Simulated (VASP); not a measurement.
Write the native input for VASP 6.6.1 that does the following.

```yaml
Task: single point
Functional: PBE
Potentials_or_basis: VASP PAW PBE potentials, release 64 (Au, Sr_sv, Si)
Cutoff: 520 eV
k_mesh: 9 × 9 × 9
Occupations: gaussian, width 0.015 eV
Spin: no spin polarisation
Further_INCAR_settings: ALGO = Normal; EDIFF = 1e-07; NBANDS = 24
```

The structure of SrSi3Au lies in POSCAR:

```
SrSi3Au
1.0
   -2.2138102000      2.2138102000      4.9548504900
    2.2138102000     -2.2138102000      4.9548504900
    2.2138102000      2.2138102000     -4.9548504900
Au Sr Si
1 1 3
Direct
    0.6332358400      0.6332358400      0.0000000000
    0.9990718900      0.9990718900      0.0000000000
    0.7558273400      0.2558273400      0.5000000000
    0.2558273400      0.7558273400      0.5000000000
    0.3785386000      0.3785386000      0.0000000000
```

The cell is a database's computed one.

These files were run (other wordings do the same):

INCAR

```
SYSTEM = SrSi3Au
ALGO = Normal
EDIFF = 1E-7
ENCUT = 520
GGA = PE
ISIF = 2
ISMEAR = 0
LASPH = .TRUE.
LCHARG = .FALSE.
LREAL = .FALSE.
LWAVE = .FALSE.
NBANDS = 24
NELM = 60
PREC = Accurate
SIGMA = 0.015
```

KPOINTS

```
k-points
0
G
  9 9 9
  0 0 0
```

Potentials or basis: VASP PAW PBE potentials, release 64 (Au, Sr_sv, Si).

The run is started by

```bash
$ cat potpaw_PBE.64/Au/POTCAR potpaw_PBE.64/Sr_sv/POTCAR potpaw_PBE.64/Si/POTCAR > POTCAR
$ mpirun -np 1 vasp_std > vasp.out
```

Results of the run:

```yaml
Pressure: 1.2 GPa
Largest_force: 0.099 eV/Å
Band_gap_on_the_k_mesh: none (metal or under the smearing width)
```

It took 2.3 min on 1 thread of Intel(R) Xeon(R) 6975P-C (Granite Rapids), on a shared host, peak memory 0.44 GiB.
